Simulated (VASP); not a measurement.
A run of VASP 6.6.1:

File INCAR:

```
SYSTEM = Ta8C6N
  PREC = Accurate
  ENCUT = 520
  EDIFF = 1E-7
  ISMEAR = 0
  SIGMA = 0.1
  LREAL = Auto
  LASPH = .True.
  NELM = 100
  ALGO = Fast
  ISIF = 2
  LWAVE = .False.
  LCHARG = .False.
  GGA = PS
  NBANDS = 72
```

The input KPOINTS:

```
regular mesh
0
Gamma
  5 5 5
  0 0 0
```

POSCAR

```
Ta8C6N
1.0
   -4.4398331133     -4.4398331133      0.0000000000
    0.0000000000     -4.4398331133      4.4398331133
   -4.4398331133      0.0000000000      4.4398331133
Ta N C
8 1 6
Direct
    0.5011754819      0.5338866213     -0.0338865214
   -0.0029020235      0.5049069284     -0.0049068286
    0.5010998034      0.0036612863      0.0036612863
    0.0009326927     -0.0040030784     -0.0040030784
    0.4929265232      0.5040030656      0.5040030656
    0.0084223886      0.4963387010      0.4963387010
    0.5011754819     -0.0338865214      0.5338866213
   -0.0029020235     -0.0049068286      0.5049069284
    0.4143517229      0.2500000499      0.2500000499
    0.7525403354      0.7436521634      0.2513255502
    0.2475180873      0.7563477983      0.2486744370
    0.7525403354      0.2513255502      0.7436521634
    0.2475180873      0.2486744370      0.7563477983
    0.7678464287      0.7500000372      0.7500000372
    0.2344230005      0.7500000372      0.7500000372
```

Potentials or basis: VASP PAW PBE potentials, release 64 (Ta_pv, N, C).

Command:

```console
$ cat potpaw_PBE.64/Ta_pv/POTCAR potpaw_PBE.64/N/POTCAR potpaw_PBE.64/C/POTCAR > POTCAR
$ mpirun -np 1 vasp_std > vasp.out
```

Hardware: 1 thread of AMD EPYC 7R13 Processor (Zen 3), with other jobs on the host.

Question: How long does it take, and how much memory?

Answer: It took 22 min on 1 thread of AMD EPYC 7R13 Processor (Zen 3), on a shared host, peak memory 0.43 GiB. Counts: scf iterations 19, k points 27.
